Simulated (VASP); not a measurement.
# LaPb2 (P1) in VASP: convergence with ENAUG

Aim: find how far ENAUG must go before the results for LaPb2 settle, at PBEsol. This setting moves, with any that are tied to it; all else stays.

All numbers are computed with VASP 6.6.1; they aren't measurements. Logs are shortened: lines on timing, memory, paths and dates and some standing lists are left out, and cuts for length are marked.

### 1 The cell of the first run

The typed cell holds 3 atoms: a = 6.351 Å, b = 6.351 Å, c = 6.351 Å, α = 142.02°, β = 142.02°, γ = 54.79°.

The cell comes from a database or a generator and needn't be the stable form of this composition.

The cell isn't the ideal one: atoms moved at random, drawn with an rms of 0.02 Å.

### 2 With ENAUG 300

Contents of INCAR:

```
PREC = Medium ; ENCUT = 520
EDIFF = 1E-6 ; ISMEAR = 1
SIGMA = 0.1 ; LREAL = F
LASPH = T ; NELM = 60
ALGO = Normal ; ISIF = 2
LWAVE = F ; LCHARG = F
GGA = PS ; ENAUG = 300
```

Contents of KPOINTS:

```
regular mesh
0
Gamma
  7 7 7
```

Contents of POSCAR:

```
LaPb2
1.0
   -2.0663430000      2.0663430000      5.6384500000
    2.0663430000     -2.0663430000      5.6384500000
    2.0663430000      2.0663430000     -5.6384500000
Pb La
2 1
Direct
    0.6830010000      0.6853990000     -0.0030060000
    0.3117190000      0.3177160000      0.0019670000
   -0.0002380000      0.0061970000      0.0021140000
```

Potentials or basis: VASP PAW PBE potentials, release 64 (Pb_d, La).

The run is started by

```console
cat potpaw_PBE.64/Pb_d/POTCAR potpaw_PBE.64/La/POTCAR > POTCAR
mpirun -np 1 vasp_std > vasp.out
```

It took 3.1 min on 1 thread of Intel Xeon 6975P-C (Granite Rapids), shared host; peak memory 0.48 GiB.

Results:

```
Free energy            : -14.3063 eV
Pressure               : -2.6 GPa
Largest force          : 0.074 eV/Å
Band gap on the k mesh : none (metal or under the smearing width)
```

### 3 With ENAUG 400

Edit INCAR of step 2 so:

```diff
@@ -6,2 +6,2 @@
 LWAVE = F ; LCHARG = F
-GGA = PS ; ENAUG = 300
+GGA = PS ; ENAUG = 400
```

KPOINTS is that of step 2.

POSCAR is that of step 2.

Potentials or basis: VASP PAW PBE potentials, release 64 (Pb_d, La).

The run is started by

```console
cat potpaw_PBE.64/Pb_d/POTCAR potpaw_PBE.64/La/POTCAR > POTCAR
mpirun -np 1 vasp_std > vasp.out
```

It took 3.2 min on 1 thread of Intel Xeon 6975P-C (Granite Rapids), shared host; peak memory 0.47 GiB.

Results:

- Free energy: -14.3059 eV
- Pressure: -2.7 GPa
- Largest force: 0.077 eV/Å
- Band gap on the k mesh: none (metal or under the smearing width)

### 4 With ENAUG 500

Edit INCAR of step 3 so:

```diff
@@ -6,2 +6,2 @@
 LWAVE = F ; LCHARG = F
-GGA = PS ; ENAUG = 400
+GGA = PS ; ENAUG = 500
```

KPOINTS is that of step 3.

POSCAR is that of step 3.

The run is started by

```console
cat potpaw_PBE.64/Pb_d/POTCAR potpaw_PBE.64/La/POTCAR > POTCAR
mpirun -np 1 vasp_std > vasp.out
```

It took 3.1 min on 1 thread of Intel Xeon 6975P-C (Granite Rapids), shared host; peak memory 0.48 GiB.

What came out:

* Free energy: -14.3058 eV
* Pressure: -2.6 GPa
* Largest force: 0.078 eV/Å
* Band gap on the k mesh: none (metal or under the smearing width)

### 5 With ENAUG 700

Edit INCAR of step 4 so:

```diff
@@ -6,2 +6,2 @@
 LWAVE = F ; LCHARG = F
-GGA = PS ; ENAUG = 500
+GGA = PS ; ENAUG = 700
```

KPOINTS is that of step 4.

POSCAR is that of step 4.

The run is started by

```console
cat potpaw_PBE.64/Pb_d/POTCAR potpaw_PBE.64/La/POTCAR > POTCAR
mpirun -np 1 vasp_std > vasp.out
```

Wall time 3.5 min (1 thread of Intel Xeon 6975P-C (Granite Rapids), shared host); peak memory 0.49 GiB.

What came out:

```yaml
Free_energy: -14.3058 eV
Pressure: -2.7 GPa
Largest_force: 0.078 eV/Å
Band_gap_on_the_k_mesh: none (metal or under the smearing width)
```

### 6 With ENAUG 900

Edit INCAR of step 5 so:

```diff
@@ -6,2 +6,2 @@
 LWAVE = F ; LCHARG = F
-GGA = PS ; ENAUG = 700
+GGA = PS ; ENAUG = 900
```

KPOINTS is that of step 5.

POSCAR is that of step 5.

Potentials or basis: VASP PAW PBE potentials, release 64 (Pb_d, La).

The run is started by

```console
cat potpaw_PBE.64/Pb_d/POTCAR potpaw_PBE.64/La/POTCAR > POTCAR
mpirun -np 1 vasp_std > vasp.out
```

Run time: 3.4 min. Hardware: 1 thread of Intel Xeon 6975P-C (Granite Rapids), shared host; peak memory 0.51 GiB.

What came out:

* Free energy: -14.3059 eV
* Pressure: -2.6 GPa
* Largest force: 0.078 eV/Å
* Band gap on the k mesh: none (metal or under the smearing width)

### 7 With ENAUG 1200

Edit INCAR of step 6 so:

```diff
@@ -6,2 +6,2 @@
 LWAVE = F ; LCHARG = F
-GGA = PS ; ENAUG = 900
+GGA = PS ; ENAUG = 1200
```

KPOINTS is that of step 6.

POSCAR is that of step 6.

The run is started by

```console
cat potpaw_PBE.64/Pb_d/POTCAR potpaw_PBE.64/La/POTCAR > POTCAR
mpirun -np 1 vasp_std > vasp.out
```

Wall time 3.5 min (1 thread of Intel Xeon 6975P-C (Granite Rapids), shared host); peak memory 0.53 GiB.

Results:

| Quantity | Value |
| --- | --- |
| Free energy | -14.3059 eV |
| Pressure | -2.6 GPa |
| Largest force | 0.078 eV/Å |
| Band gap on the k mesh | none (metal or under the smearing width) |

### 8 With ENAUG 1600

Edit INCAR of step 7 so:

```diff
@@ -6,2 +6,2 @@
 LWAVE = F ; LCHARG = F
-GGA = PS ; ENAUG = 1200
+GGA = PS ; ENAUG = 1600
```

KPOINTS is that of step 7.

POSCAR is that of step 7.

Potentials or basis: VASP PAW PBE potentials, release 64 (Pb_d, La).

The run is started by

```console
cat potpaw_PBE.64/Pb_d/POTCAR potpaw_PBE.64/La/POTCAR > POTCAR
mpirun -np 1 vasp_std > vasp.out
```

OUTCAR:

```text
PREC = Medium
   ENCUT = 520
   EDIFF = 1E-6
   ISMEAR = 1
   LREAL = F
   LASPH = T
   NELM = 60
   ISIF = 2
   GGA = PS

 ion  position               nearest neighbor table
   1  0.683  0.685  0.997-   2 3.25   2 3.25   2 3.27   2 3.27   3 3.57   3 3.57   3 3.57   3 3.59
                             3 3.59
   2  0.312  0.318  0.002-   1 3.25   1 3.25   1 3.27   1 3.27   3 3.52   3 3.61   3 3.61   3 3.61
                             3 3.61
   3  1.000  0.006  0.002-   2 3.52   1 3.57   1 3.57   1 3.57   1 3.59   1 3.59   2 3.61   2 3.61
                             2 3.61   2 3.61

  LATTYP: Found a body centered tetragonal cell.
 ALAT       =     4.1326860000
 C/A-ratio  =     2.7287096092

  Lattice vectors:

 A1 = (  -2.0663430000,   2.0663430000,   5.6384500000)
 A2 = (   2.0663430000,  -2.0663430000,   5.6384500000)
 A3 = (   2.0663430000,   2.0663430000,  -5.6384500000)

Analysis of symmetry for initial positions (statically):
=====================================================================
 Subroutine PRICEL returns:
 Original cell was already a primitive cell.

 Routine SETGRP: Setting up the symmetry group for a
 body centered tetragonal supercell.

 Subroutine GETGRP returns: Found  1 space group operations
 (whereof  1 operations were pure point group operations)
 out of a pool of 16 trial point group operations.

The static configuration has the point symmetry C_1 .

Analysis of symmetry for dynamics (positions and initial velocities):
=====================================================================
 Subroutine PRICEL returns:
 Original cell was already a primitive cell.

 Routine SETGRP: Setting up the symmetry group for a
 body centered tetragonal supercell.

 Subroutine GETGRP returns: Found  1 space group operations
 (whereof  1 operations were pure point group operations)
 out of a pool of 16 trial point group operations.

The dynamic configuration has the point symmetry C_1 .

 Subroutine INISYM returns: Found  1 space group operations
 (whereof  1 operations are pure point group operations),
 and found     1 'primitive' translations

----------------------------------------------------------------------------------------

                                     Primitive cell

  volume of cell :      96.2996

  direct lattice vectors                    reciprocal lattice vectors
    -2.066343000  2.066343000  5.638450000     0.000000000  0.241973380  0.088676853
     2.066343000 -2.066343000  5.638450000     0.241973380  0.000000000  0.088676853
     2.066343000  2.066343000 -5.638450000     0.241973380  0.241973380  0.000000000

  length of vectors
[... 73 lines left out ...]
   NGXF,Y,Z  is equivalent  to a cutoff of  21.99, 21.99, 21.99 a.u.
 SYSTEM =  unknown system
   PREC   = medium    normal or accurate (medium, high low for compatibility)
   ISTART =      0    job   : 0-new  1-cont  2-samecut
   ICHARG =      2    charge: 1-file 2-atom 10-const
   ISPIN  =      1    spin polarized calculation?
   LNONCOLLINEAR =      F non collinear calculations
   LSORBIT =      F    spin-orbit coupling
   LASPH  =      T    aspherical Exc in radial PAW
   ENCUT  =  520.0 eV  38.22 Ry    6.18 a.u.  11.81 11.81 11.81*2*pi/ulx,y,z
   NELM   =     60;   NELMIN=  2; NELMDL= -5     # of ELM steps
   EDIFF  = 0.1E-05   stopping-criterion for ELM
   LREAL  =      F    real-space projection
   EDIFFG = 0.1E-04   stopping-criterion for IOM
   NSW    =      0    number of steps for IOM
   IBRION =     -1    ionic relax: 0-MD 1-quasi-New 2-CG
   NFREE  =      0    steps in history (QN), initial steepest desc. (CG)
   ISIF   =      2    stress and relaxation
   ISYM   =      2    0-nonsym 1-usesym 2-fastsym
   POTIM  = 0.5000    time-step for ionic-motion
   TEBEG  =    0.0;   TEEND  =   0.0 temperature during run
   PSTRESS=    0.0 pullay stress
   NELECT =      39.0000    total number of electrons
   NUPDOWN=      -1.0000    fix difference up-down
   EMIN   =  10.00;   EMAX   =-10.00  energy-range for DOS
   EFERMI =   0.00;   METHOD = LEGACY
   ISMEAR =     1;   SIGMA  =   0.10  broadening in eV -4-tet -1-fermi 0-gaus
   EFERMI_NEDOS =   21; number of points for ismear=-14 and -15
   IALGO  =     38    algorithm
   IMIX   =      4    mixing-type and parameters
     AMIX     =   0.40;   BMIX     =  1.00
     AMIX_MAG =   1.60;   BMIX_MAG =  1.00
  volume/ion in A,a.u.               =      32.10       216.62
  Fermi-wavevector in a.u.,A,eV,Ry     =   1.211216  2.288866 19.960340  1.467044
  Thomas-Fermi vector in A             =   2.346738
   LORBIT       =      0    0 simple, 1 ext, 2 COOP (PROOUT), +10 PAW based schemes
   GGA     = PS    functional components
   LHFCALC =     F    Hartree Fock is set to
   AEXX    =    0.0000 exact exchange contribution
   IVDW    =     0    specifies the selected vdW correction
   LEPSILON=     F    determine dielectric tensor
   LRPA    =     F    only Hartree local field effects (RPA)
 non-spin polarized calculation
 Methfessel and Paxton  Order N= 1 SIGMA  =   0.10
  energy-cutoff  :      520.00
  volume of cell :       96.30
 maximum number of plane-waves:      2617
   NGX = 23   NGY = 23   NGZ = 23

 number of electron      39.0000001 magnetization

 Free energy of the ion-electron system (eV)
  ---------------------------------------------------
  ext. energy  EPLUGINS =         0.00000000
  ---------------------------------------------------
  free energy    TOTEN  =       -14.30587577 eV

  energy without entropy =      -14.30459562  energy(sigma->0) =      -14.30544905

 E-fermi :   7.4292     XC(G=0): -10.1447

 val. band max:        7.4052053820   @ k =  -0.4286  -0.4286  -0.4286
 cond. band min:       7.4365362962   @ k =  -0.4286  -0.1429   0.4286
 fundamental gap:      0.0313309142
 Fermi energy:         7.4291716466

 k-point     1 :       0.0000    0.0000    0.0000
  band No.  band energies     occupation
      1     -25.7123      2.00000
      2      -9.5796      2.00000
      3      -9.3862      2.00000
      4      -9.3861      2.00000
      5      -9.3510      2.00000
      6      -9.3107      2.00000
[... 613 lines left out ...]
     22       8.7409     -0.00000
     23       8.8802     -0.00000

 [... further k-points ...]
[... 5 lines left out ...]
  --------------------------------------------------------------------------------------
  -------------------------------------------------------------------------------------
  Total       -1.8365046     -1.8311368     -1.1082424      0.0010528     -0.0008694     -0.0050435
  in kB      -30.5547011    -30.4653959    -18.4382971      0.0175161     -0.0144641     -0.0839102
  external PRESSURE =     -26.4861314 kB  Pullay stress =       0.0000000 kB

 VOLUME and BASIS-vectors are now :
 -----------------------------------------------------------------------------
  energy-cutoff  :      520.00
  volume of cell :       96.30
      direct lattice vectors                 reciprocal lattice vectors
    -2.066343000  2.066343000  5.638450000     0.000000000  0.241973380  0.088676853
     2.066343000 -2.066343000  5.638450000     0.241973380  0.000000000  0.088676853
     2.066343000  2.066343000 -5.638450000     0.241973380  0.241973380  0.000000000

 POSITION                                       TOTAL-FORCE (eV/Angst)
 -----------------------------------------------------------------------------------
      2.06509      2.05518      2.09415         0.036060      0.005622      0.054895
      0.01646     -0.00833      3.53795        -0.031370     -0.005210      0.023102
     -2.04868      2.05741      5.66013        -0.004690     -0.000412     -0.077997
 -----------------------------------------------------------------------------------
    total drift:                               -0.000102      0.000122     -0.000077

  FREE ENERGIE OF THE ION-ELECTRON SYSTEM (eV)
  ---------------------------------------------------
  free  energy   TOTEN  =       -14.3058757667 eV

  energy  without entropy=      -14.3045956241  energy(sigma->0) =      -14.30544905
```

OSZICAR:

```text
N       E                     dE             d eps       ncg     rms          rms(c)
DAV:   1     0.454750466081E+03    0.45475E+03   -0.16741E+04  7920   0.234E+03
DAV:   2     0.725502683228E+02   -0.38220E+03   -0.37787E+03  8199   0.449E+02
DAV:   3    -0.864950708991E+01   -0.81200E+02   -0.80540E+02 12380   0.254E+02
DAV:   4    -0.140318850043E+02   -0.53824E+01   -0.52413E+01 14023   0.704E+01
DAV:   5    -0.144050024598E+02   -0.37312E+00   -0.36644E+00 13473   0.129E+01    0.257E+00
DAV:   6    -0.143251405210E+02    0.79862E-01   -0.81318E-01 12642   0.102E+01    0.126E+00
DAV:   7    -0.143078210103E+02    0.17320E-01   -0.86967E-02 12888   0.363E+00    0.581E-01
DAV:   8    -0.143049774909E+02    0.28435E-02   -0.17091E-02 13497   0.116E+00    0.153E-01
DAV:   9    -0.143053962695E+02   -0.41878E-03   -0.25485E-03 13317   0.463E-01    0.665E-02
DAV:  10    -0.143056880288E+02   -0.29176E-03   -0.10720E-03 13904   0.308E-01    0.446E-02
DAV:  11    -0.143058412911E+02   -0.15326E-03   -0.95168E-04 13530   0.181E-01    0.190E-02
DAV:  12    -0.143058729873E+02   -0.31696E-04   -0.26446E-04 15160   0.886E-02    0.978E-03
DAV:  13    -0.143058748917E+02   -0.19043E-05   -0.61744E-05 13320   0.396E-02    0.315E-03
DAV:  14    -0.143058756165E+02   -0.72481E-06   -0.13569E-05 11264   0.258E-02    0.415E-03
DAV:  15    -0.143058757667E+02   -0.15020E-06   -0.18182E-06  9874   0.120E-02
   1 F= -.14305876E+02 E0= -.14305449E+02  d E =-.128014E-02
```

stdout:

```text
POSCAR found type information on POSCAR PbLa
 POSCAR found :  2 types and       3 ions
 scaLAPACK will be used
 -----------------------------------------------------------------------------
|                                                                             |
|                                                                             |
|     You enforced a specific xc type in the INCAR file but a different       |
|     I HOPE YOU KNOW WHAT YOU ARE DOING!                                     |
|                                                                             |
 -----------------------------------------------------------------------------

 LDA part: xc-table for (Slater+PW92), standard interpolation
 POSCAR, INCAR and KPOINTS ok, starting setup
 FFT: planning ... GRIDC
 FFT: planning ... GRID_SOFT
 FFT: planning ... GRID
 WAVECAR not read
 entering main loop
```

Run time: 3.1 min. Hardware: 1 thread of Intel Xeon 6975P-C (Granite Rapids), shared host; peak memory 0.57 GiB.

Results:

```
Free energy            : -14.3059 eV
Pressure               : -2.6 GPa
Largest force          : 0.078 eV/Å
Band gap on the k mesh : none (metal or under the smearing width)
```

### 9 Summary

```tsv
ENAUG	energy less the tightest run, at zero smearing (meV/atom)	largest force (eV/Å)	SCF cycles	CPU time (s)	peak memory (GiB)
300	-0.13	0.074	15	180	0.48
400	-0.01	0.077	15	190	0.47
500	0.02	0.078	15	190	0.48
700	0.01	0.078	15	210	0.49
900	0.00	0.078	15	210	0.51
1200	0.00	0.078	15	210	0.53
1600	0.00	0.078	15	190	0.57
```

Against the tightest run, the energy stays within 1 meV/atom from 300 on; the largest force stays within 0.005 eV/Å from 300 on. The tightest run that finished is the yardstick and may itself not be fully converged.

Caveats: the PAW data sets were made with another functional, which shifts forces and pressure a little.
